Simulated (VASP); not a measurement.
## GW on BN

Wanted: how far GW moves the Kohn-Sham levels of BN. The cell has space group P6_3/mmc. The start is a cell from a database of measured crystal structures.

Calculated with VASP 6.6.1; PBE; plane waves and PAW (B_GW, N_GW), in the first sound run; inputs show where later runs differ.

## (1) The starting structure

It takes space group P6_3/mmc (No. 194, hexagonal). Conventional cell: a = 2.504 Å, b = 2.504 Å, c = 6.661 Å, α = 90.00°, β = 90.00°, γ = 120.00°. Nearest to B lie 3 N at 1.45 Å. N has 3 B at 1.45 Å nearest. Farther neighbours and most contacts between anions are not listed.

Coordinates:

```
B N
1.0
     2.50399    0.00000    0.00000
    -1.25199    2.16852    0.00000
     0.00000    0.00000    6.66120
B N
2 2
Direct
  0.33333 0.66667 0.25000
  0.66667 0.33333 0.75000
  0.33333 0.66667 0.75000
  0.66667 0.33333 0.25000
```

## (2) Ground state

The orbitals come from a self-consistent PBE run with a tight EDIFF and a narrow smearing. KPOINTS_OPT adds the bands along a path, which shows whether the mesh holds the band edges.

Input file INCAR:

```
SYSTEM = BN
PREC = Accurate
ENCUT = 450
EDIFF = 1E-08
NELM = 100
ISMEAR = 0
SIGMA = 0.01
LREAL = .FALSE.
ALGO = Normal
GGA = PE
NBANDS = 14
LORBIT = 11
LWAVE = .TRUE.
LCHARG = .FALSE.
KPAR = 8
```

Input file POSCAR:

```
BN
1.0
    2.5039900000      0.0000000000      0.0000000000
   -1.2519950000      2.1685189508      0.0000000000
    0.0000000000      0.0000000000      6.6612000000
B N
2 2
Direct
    0.3333333333      0.6666666667      0.2500000000
    0.6666666667      0.3333333333      0.7500000000
    0.3333333333      0.6666666667      0.7500000000
    0.6666666667      0.3333333333      0.2500000000
```

Input file KPOINTS:

```
Automatic mesh
0
Gamma
6 6 4
0 0 0
```

Input file KPOINTS_OPT:

```
Line mode
12
Line-mode
Reciprocal
  0.00000000   0.00000000   0.00000000 GAMMA
  0.50000000   0.00000000   0.00000000 M

  0.50000000   0.00000000   0.00000000 M
  0.33333333   0.33333333   0.00000000 K

  0.33333333   0.33333333   0.00000000 K
  0.00000000   0.00000000   0.00000000 GAMMA

  0.00000000   0.00000000   0.00000000 GAMMA
  0.00000000   0.00000000   0.50000000 A

  0.00000000   0.00000000   0.50000000 A
  0.50000000   0.00000000   0.50000000 L

  0.50000000   0.00000000   0.50000000 L
  0.33333333   0.33333333   0.50000000 H

  0.33333333   0.33333333   0.50000000 H
  0.00000000   0.00000000   0.50000000 A

  0.50000000   0.00000000   0.50000000 L
  0.50000000   0.00000000   0.00000000 M

  0.33333333   0.33333333   0.00000000 K
  0.33333333   0.33333333   0.50000000 H
```

The projector-augmented-wave data sets are B_GW and N_GW (PBE family, release 64).

Run with:

```console
> mpirun -np 8 vasp_std
```

What it wrote:

```text
[banner, memory and clock lines left out]
running    8 mpi-ranks, on    1 nodes
 distrk:  each k-point on    1 cores,    8 groups
 distr:  one band on    1 cores,    1 groups

 POSCAR found type information on POSCAR B N
 POSCAR found :  2 types and       4 ions
|                                                                             |
|           W    W    AA    RRRRR   N    N  II  N    N   GGGG   !!!           |
|           W    W   A  A   R    R  NN   N  II  NN   N  G    G  !!!           |
|           W    W  A    A  R    R  N N  N  II  N N  N  G       !!!           |
|           W WW W  AAAAAA  RRRRR   N  N N  II  N  N N  G  GGG   !            |
|           WW  WW  A    A  R   R   N   NN  II  N   NN  G    G                |
|           W    W  A    A  R    R  N    N  II  N    N   GGGG   !!!           |
|                                                                             |
|     For optimal performance we recommend to set                             |
|       NCORE = 2 up to number-of-cores-per-socket                            |
|     NCORE specifies how many cores store one orbital (NPAR=cpu/NCORE).      |
|     This setting can greatly improve the performance of VASP for DFT.       |
|     The default, NCORE=1 might be grossly inefficient on modern             |
|     multi-core architectures or massively parallel machines. Do your        |
|     Unfortunately you need to use the default for GW and RPA                |
|     calculations (for HF NCORE is supported but not extensively tested      |
|     yet).                                                                   |
|                                                                             |

 LDA part: xc-table for (Slater+PW92), standard interpolation
 POSCAR, INCAR and KPOINTS ok, starting setup
 FFT: planning ... GRIDC
 FFT: planning ... GRID_SOFT
 FFT: planning ... GRID
 WAVECAR not read
 entering main loop
       N       E                     dE             d eps       ncg     rms          rms(c)
DAV:   1     0.832135561350E+02    0.83214E+02   -0.73025E+03   588   0.951E+02
DAV:   2    -0.331617518927E+02   -0.11638E+03   -0.10251E+03   822   0.337E+02
DAV:   3    -0.385485715561E+02   -0.53868E+01   -0.53372E+01   822   0.680E+01
DAV:   4    -0.386471205551E+02   -0.98549E-01   -0.98366E-01   774   0.100E+01
DAV:   5    -0.386498737987E+02   -0.27532E-02   -0.27526E-02   828   0.135E+00    0.105E+01
DAV:   6    -0.355362063036E+02    0.31137E+01   -0.61004E+00   848   0.262E+01    0.368E+00
DAV:   7    -0.352369950122E+02    0.29921E+00   -0.46028E-01   792   0.666E+00    0.207E+00
DAV:   8    -0.351574198197E+02    0.79575E-01   -0.25221E-01   778   0.510E+00    0.321E-01
DAV:   9    -0.351577655162E+02   -0.34570E-03   -0.20884E-02   724   0.155E+00    0.253E-01
DAV:  10    -0.351574167011E+02    0.34882E-03   -0.21267E-03   706   0.612E-01    0.437E-02
DAV:  11    -0.351574639688E+02   -0.47268E-04   -0.32414E-04   948   0.179E-01    0.160E-02
DAV:  12    -0.351574666140E+02   -0.26452E-05   -0.19664E-05   702   0.443E-02    0.222E-03
DAV:  13    -0.351574671554E+02   -0.54142E-06   -0.45393E-07   798   0.879E-03    0.230E-03
DAV:  14    -0.351574670802E+02    0.75153E-07   -0.32225E-07   792   0.679E-03    0.363E-04
DAV:  15    -0.351574671263E+02   -0.46103E-07   -0.43725E-08   808   0.216E-03    0.367E-04
DAV:  16    -0.351574671324E+02   -0.60738E-08   -0.54203E-09   456   0.102E-03
   1 F= -.35157467E+02 E0= -.35157467E+02  d E =-.247730E-24
 Start KPOINTS_OPT (optional k-point list driver)
k-point batch [1-21\108]
       N       E                     dE             ncg
DAV:   1     0.649944574661E+03   -0.10185E+05      588
DAV:   2    -0.149038733082E+04   -0.21403E+04      834
DAV:   3    -0.158630199655E+04   -0.95915E+02      816
DAV:   4    -0.158849962449E+04   -0.21976E+01      770
DAV:   5    -0.158858389041E+04   -0.84266E-01      834
DAV:   6    -0.158858605675E+04   -0.21663E-02      770
DAV:   7    -0.158858613750E+04   -0.80748E-04      860
DAV:   8    -0.158858613927E+04   -0.17768E-05      798
DAV:   9    -0.158858613935E+04   -0.76484E-07      718
DAV:  10    -0.158858613935E+04   -0.45638E-08      622
[...]
k-point batch [106-108\108]
       N       E                     dE             ncg
DAV:   1     0.138255262582E+05   -0.23227E+04       84
DAV:   2     0.135509300857E+05   -0.27460E+03      130
DAV:   3     0.135399998861E+05   -0.10930E+02      120
DAV:   4     0.135398428156E+05   -0.15707E+00      108
DAV:   5     0.135398383779E+05   -0.44376E-02      120
DAV:   6     0.135398382039E+05   -0.17400E-03      102
DAV:   7     0.135398381956E+05   -0.83381E-05      120
DAV:   8     0.135398381951E+05   -0.45803E-06      108
DAV:   9     0.135398381951E+05   -0.27798E-07      120
DAV:  10     0.135398381951E+05   -0.15425E-08       86
 writing wavefunctions
```

Wall time 3.6 s (8 MPI ranks of Intel Xeon 6975P-C (Granite Rapids), shared host); peak memory 1.1 GiB.

The logs omit lines about the potential files and the build; timing stands in the text.

OUTCAR, selected parts (step 2):

```text
ion  position               nearest neighbor table
   1  0.333  0.667  0.250-   4 1.45   4 1.45   4 1.45
   2  0.667  0.333  0.750-   3 1.45   3 1.45   3 1.45
   3  0.333  0.667  0.750-   2 1.45   2 1.45   2 1.45
   4  0.667  0.333  0.250-   1 1.45   1 1.45   1 1.45

  LATTYP: Found a hexagonal cell.
 ALAT       =     2.5039900000
 C/A-ratio  =     2.6602342661

 Subroutine GETGRP returns: Found 24 space group operations
 (whereof 12 operations were pure point group operations)

The static configuration has the point symmetry D_3d.
 The point group associated with its full space group is D_6h.

 Found     21 irreducible k-points:

   k-points           NKPTS =     21   k-points in BZ     NKDIM =     21   number of bands    NBANDS=     14

   dimension x,y,z NGX =    18 NGY =   18 NGZ =   48
   dimension x,y,z NGXF=    36 NGYF=   36 NGZF=   96

   ENCUT  =  450.0 eV  33.07 Ry    5.75 a.u.   4.33  4.33 11.52*2*pi/ulx,y,z

   NELECT =      16.0000    total number of electrons

 k-points in reciprocal lattice and weights: Automatic mesh
   0.00000000  0.00000000  0.00000000       0.007
   0.16666667  0.00000000  0.00000000       0.042
   0.33333333  0.00000000  0.00000000       0.042
   0.50000000  0.00000000  0.00000000       0.021
   0.16666667  0.16666667  0.00000000       0.042
   0.33333333  0.16666667  0.00000000       0.083
   0.33333333  0.33333333  0.00000000       0.014
   0.00000000  0.00000000  0.25000000       0.014
   0.16666667  0.00000000  0.25000000       0.083
[...]
0.33333333  0.16666667  0.50000000       0.083
   0.33333333  0.33333333  0.50000000       0.014

 average (electrostatic) potential at core
       1 -28.8318       2 -28.8318       3 -63.8478       4 -63.8478

 E-fermi :   2.3524

 k-point     1 :       0.0000    0.0000    0.0000
  band No.  band energies     occupation
    ...
      4      -1.8213      2.00000
      5       0.9572      2.00000
      6       0.9572      2.00000
      7       0.9907      2.00000
      8       0.9907      2.00000
      9       7.5288      0.00000
     10      12.5664      0.00000
     11      13.8464      0.00000
     12      13.8464      0.00000
     13      13.9673      0.00000
    ...

 k-point     2 :       0.1667    0.0000    0.0000
  band No.  band energies     occupation
    ...
      4      -1.1587      2.00000
      5      -1.0180      2.00000
      6      -0.9795      2.00000
      7       0.0617      2.00000
      8       0.1098      2.00000
      9       8.4283      0.00000
     10      12.0860      0.00000
     11      13.2839      0.00000
     12      13.4528      0.00000
     13      13.7944      0.00000
    ...

 k-point     3 :       0.3333    0.0000    0.0000
  band No.  band energies     occupation
    ...
      4      -4.5310      2.00000
      5      -1.2995      2.00000
      6      -1.2404      2.00000
      7      -1.1083      2.00000
      8       0.5926      2.00000
      9       9.1938      0.00000
     10       9.9960      0.00000
     11      10.4728      0.00000
     12      12.5343      0.00000
     13      13.7493      0.00000
    ...

  Total        0.1250003      0.1250003      0.0549083      0.0000000      0.0000000      0.0000000
  in kB        5.5369854      5.5369854      2.4322076      0.0000000      0.0000000      0.0000000
  external PRESSURE =       4.5020594 kB  Pullay stress =       0.0000000 kB

  energy-cutoff  :      450.00
  volume of cell :       36.17
      direct lattice vectors                 reciprocal lattice vectors
     2.503990000  0.000000000  0.000000000     0.399362617  0.230572115  0.000000000
    -1.251995000  2.168518951  0.000000000     0.000000000  0.461144229  0.000000000
     0.000000000  0.000000000  6.661200000     0.000000000  0.000000000  0.150123101

 POSITION                                       TOTAL-FORCE (eV/Angst)
 -----------------------------------------------------------------------------------
     -0.00000      1.44568      1.66530         0.000000     -0.000000      0.000000
      1.25200      0.72284      4.99590        -0.000000      0.000000      0.000000
     -0.00000      1.44568      4.99590        -0.000000      0.000000      0.000000
      1.25200      0.72284      1.66530         0.000000     -0.000000      0.000000
 -----------------------------------------------------------------------------------
    total drift:                               -0.000000      0.000000      0.000000

  FREE ENERGIE OF THE ION-ELECTRON SYSTEM (eV)
  ---------------------------------------------------
  free  energy   TOTEN  =       -35.1574671324 eV

  energy  without entropy=      -35.1574671324  energy(sigma->0) =      -35.15746713

 total charge
# of ion       s       p       d       tot
------------------------------------------
    1        0.705   1.316   0.000   2.022
    2        0.705   1.316   0.000   2.022
    3        1.187   2.722   0.000   3.909
    4        1.187   2.722   0.000   3.909
--------------------------------------------------
tot          3.785   8.076   0.000  11.861

[... 3 further parts left out ...]
```

This step gave:

```yaml
free_energy_toten: -35.16 eV
fermi_energy: 2.352 eV
pressure: 0.4502 GPa
least_gap_on_mesh_and_path: 4.250 eV
least_direct_gap_on_mesh_and_path: 4.662 eV
```

The highest empty bands on the path are converged less tightly, to about 0.1 eV. The electronic bands at the labelled points (eV, zero at the valence-band top; v1 is the highest filled band, c1 the lowest empty one):

```
          point     v4     v3     v2     v1    c1     c2     c3     c4
              Γ  -1.37  -1.37  -1.34  -1.34  5.20  10.24  11.52  11.52
0.55 of the way  -4.31  -3.19  -3.13  -2.45  7.33   8.30   8.81  10.44
              M  -4.18  -4.12  -1.47  -0.48  4.25   5.60   9.49   9.92
0.45 of the way  -5.34  -5.27  -1.11  -0.25  4.45   5.46  10.96  11.67
              K  -7.19  -7.19  -0.12  -0.12  4.83   4.83  10.76  13.18
0.45 of the way  -4.34  -4.28  -3.70  -1.94  7.82   7.95   8.15  12.42
              Γ  -1.37  -1.37  -1.34  -1.34  5.20  10.24  11.52  11.52
0.45 of the way  -1.37  -1.37  -1.34  -1.34  5.78   9.48  11.53  11.53
              A  -1.35  -1.35  -1.35  -1.35  7.55   7.55  11.58  11.58
0.55 of the way  -3.46  -3.46  -3.16  -3.16  7.96   7.96  10.09  10.09
              L  -4.15  -4.15  -0.96  -0.96  4.71   4.71   9.88   9.88
0.45 of the way  -5.31  -5.31  -0.65  -0.65  4.76   4.76  11.58  11.58
              H  -7.20  -7.20  -0.05  -0.05  4.62   4.62  11.98  11.98
0.45 of the way  -4.31  -4.31  -2.88  -2.88  7.58   7.58  10.94  10.94
              A  -1.35  -1.35  -1.35  -1.35  7.55   7.55  11.58  11.58
      jump to L  -4.15  -4.15  -0.96  -0.96  4.71   4.71   9.88   9.88
0.45 of the way  -4.17  -4.13  -1.30  -0.64  4.36   5.24   9.68   9.93
              M  -4.18  -4.12  -1.47  -0.48  4.25   5.60   9.49   9.92
      jump to K  -7.19  -7.19  -0.12  -0.12  4.83   4.83  10.76  13.18
0.45 of the way  -7.20  -7.20  -0.09  -0.09  4.73   4.73  11.02  13.35
              H  -7.20  -7.20  -0.05  -0.05  4.62   4.62  11.98  11.98
```

Of the projections kept (B, N), the largest for each band there; the rest of the weight can lie on other orbitals:

```
point      v4      v3      v2      v1      c1      c2      c3      c4
    Γ  N 0.70  N 0.70  N 0.70  N 0.70  N 0.99  N 0.96  B 0.83  B 0.82
    M  N 0.60  N 0.60  N 0.83  N 0.93  B 0.98  B 0.72  B 0.55  B 0.72
    K  B 0.53  B 0.53  N 0.99  N 0.99  B 0.95  B 0.95       -  N 0.78
    Γ  N 0.70  N 0.70  N 0.70  N 0.70  N 0.99  N 0.96  B 0.83  B 0.83
    A  N 0.70  N 0.70  N 0.70  N 0.70  N 0.96  N 0.96  B 0.82  B 0.82
    L  N 0.60  N 0.60  N 0.87  N 0.87  B 0.85  B 0.85  B 0.67  B 0.67
```

The electronic bands as a text plot (rows in eV, shown from -8.0 to 9.9 only):

```
    9.5 |   +    ++          +              +              +++
    8.8 |    + ++         + +     +
    8.0 |    ++            +         ++++             ++++
    7.3 |    +++          + +      ++    +           +    +
    6.5 |   +   +        ++  +    +                 +
    5.8 | ++   + +++    ++    +  +        +                  +
    5.0 |+      +   +++++      ++          ++++++ ++       ++ ++
    4.3 |        +++++                           +         +++  +
    3.5 |
    2.8 |
    2.1 |
    1.3 |
    0.6 |
   -0.2 |        ********                      ****          ****
   -0.9 |       *  ***  ***                ****    *       **
   -1.7 |***  ** **      * *  ********    *              ** **
   -2.4 |  ***  *           * *       **            *   **
   -3.2 |   ****          *  *          **           ****
   -3.9 |**** ****         *******    **  ***         **   ***
   -4.6 |    *    **      ***     *   **     *       * **
   -5.4 |  ***      *    ** **     ***  *     *     * *  **
   -6.1 |**          *  *  *  *****            *   * *
   -6.9 |     *      ***  *              *      *** *         ***
   -7.6 |      *      ****                       * *          ***
         Γ       M    K         Γ  A        L    H        A|LM|KH
```

The cell has a gap of 4.25 eV on mesh and path.

## (3) Empty bands

The next step needs empty bands that the ground-state run didn't converge, so the Hamiltonian is diagonalised exactly for NBANDS bands, in a single step. LOPTICS writes the k-derivatives of the orbitals (WAVEDER), which give the long-wavelength limit of the screening.

Input file INCAR:

```
SYSTEM = BN
PREC = Accurate
ENCUT = 450
ISMEAR = 0
SIGMA = 0.01
LREAL = .FALSE.
GGA = PE
NBANDS = 88
ALGO = Exact
NELM = 1
LWAVE = .TRUE.
LCHARG = .FALSE.
LOPTICS = .TRUE.
NEDOS = 1000
CSHIFT = 0.1
```

POSCAR is that of step 2.

KPOINTS is that of step 2.

Run with:

```console
> mpirun -np 8 vasp_std
```

What it wrote:

```text
[banner, memory and clock lines left out]
running    8 mpi-ranks, on    1 nodes
 distrk:  each k-point on    8 cores,    1 groups
 distr:  one band on    1 cores,    8 groups

 POSCAR found type information on POSCAR B N
 POSCAR found :  2 types and       4 ions
 [... a notice as in an earlier step ...]

 LDA part: xc-table for (Slater+PW92), standard interpolation
 found WAVECAR, reading the header
  number of bands has changed, file:    14 present:    88
  trying to continue reading WAVECAR, but it might fail
 POSCAR, INCAR and KPOINTS ok, starting setup
 FFT: planning ... GRIDC
 FFT: planning ... GRID_SOFT
 FFT: planning ... GRID
 reading WAVECAR
 random initialization beyond band           14
 the WAVECAR file was read successfully
 initial charge from wavefunction
 entering main loop
       N       E                     dE             d eps       ncg     rms          rms(c)
DIA:   1    -0.351574671319E+02   -0.35157E+02    0.00000E+00     0   0.000E+00
   1 F= -.35157467E+02 E0= -.35157467E+02  d E =-.905201E-25
 writing wavefunctions
 optical routines
 imaginary and real dielectric function
 recalculating local potential from charge density
 direction            1
 direction            2
 direction            3
```

It took 4 s on 8 MPI ranks; peak memory 1.2 GiB; 28 s of CPU time.

OUTCAR, selected parts (step 3):

```text
 Found     21 irreducible k-points:

   k-points           NKPTS =     21   k-points in BZ     NKDIM =     21   number of bands    NBANDS=     88

   NELECT =      16.0000    total number of electrons

 E-fermi :   2.3531

 k-point     1 :       0.0000    0.0000    0.0000
  band No.  band energies     occupation
    ...
      4      -1.8213      2.00000
      5       0.9572      2.00000
      6       0.9572      2.00000
      7       0.9906      2.00000
      8       0.9906      2.00000
      9       7.5288      0.00000
     10      12.5664      0.00000
     11      13.8464      0.00000
     12      13.8464      0.00000
     13      13.9673      0.00000
    ...

 k-point     4 :       0.5000    0.0000    0.0000
  band No.  band energies     occupation
    ...
      4      -6.5568      2.00000
      5      -1.8551      2.00000
      6      -1.7917      2.00000
      7       0.8553      2.00000
      8       1.8487      2.00000
      9       6.5791      0.00000
     10       7.9303      0.00000
     11      11.8204      0.00000
     12      12.2489      0.00000
     13      15.0017      0.00000
    ...

  Total        0.1253033      0.1253033      0.0553433      0.0000000     -0.0000000      0.0000000
  in kB        5.5504050      5.5504050      2.4514728      0.0000000     -0.0000000      0.0000000
  external PRESSURE =       4.5174276 kB  Pullay stress =       0.0000000 kB

 POSITION                                       TOTAL-FORCE (eV/Angst)
 -----------------------------------------------------------------------------------
     -0.00000      1.44568      1.66530        -0.000000      0.000000      0.000000
      1.25200      0.72284      4.99590         0.000000     -0.000000      0.000000
     -0.00000      1.44568      4.99590        -0.000000      0.000000      0.000000
      1.25200      0.72284      1.66530        -0.000000      0.000000      0.000000
 -----------------------------------------------------------------------------------
    total drift:                               -0.000000      0.000000      0.000000

  FREE ENERGIE OF THE ION-ELECTRON SYSTEM (eV)
  ---------------------------------------------------
  free  energy   TOTEN  =       -35.1574671319 eV

  energy  without entropy=      -35.1574671319  energy(sigma->0) =      -35.15746713

 plasma frequency squared (from intraband transitions) (eV^2)
  --------------------------------------------------------------------------------------
       0.000       0.000       0.000
       0.000       0.000      -0.000
       0.000      -0.000       0.000

[... 11 parts as in an earlier step ...]

[... 2 further parts left out ...]
```

The gap is read on the k-mesh alone, so it is an upper bound where the band edges lie off the mesh.

A gap read on the k-mesh alone can miss the band edges.

This step gave:

```
gap on the k-mesh              : 4.296 eV
least direct gap on the k-mesh : 4.662 eV
```

WAVECAR now holds 88 bands for 16 electrons. Its independent-particle dielectric tensor has xx, yy, zz = 4.8, 4.8, 3.0 on this mesh, which isn't tested for convergence in mesh or bands and lacks local fields.

(Part 1 of 4 ends here.)

[Lines on the potential files, build, host, timing and source positions are cut from VASP's logs without a mark.]

[Logs are printed without paths, hosts, clocks, repeated set-up lines and the standing remarks that a program may print on its own settings, such as how far it seeks lower states.]

[Hosts, paths, dates, database ids (printed as entryN), source tags and the programs' standing remarks are cut or masked in the printed files.]

[Pressures printed for these runs are not shown converged in the cutoff: they can be off by several GPa and have the wrong sign.]

[In band tables of VASP the shares of atoms and orbitals are scaled to a sum of 1 inside the atoms' spheres.]
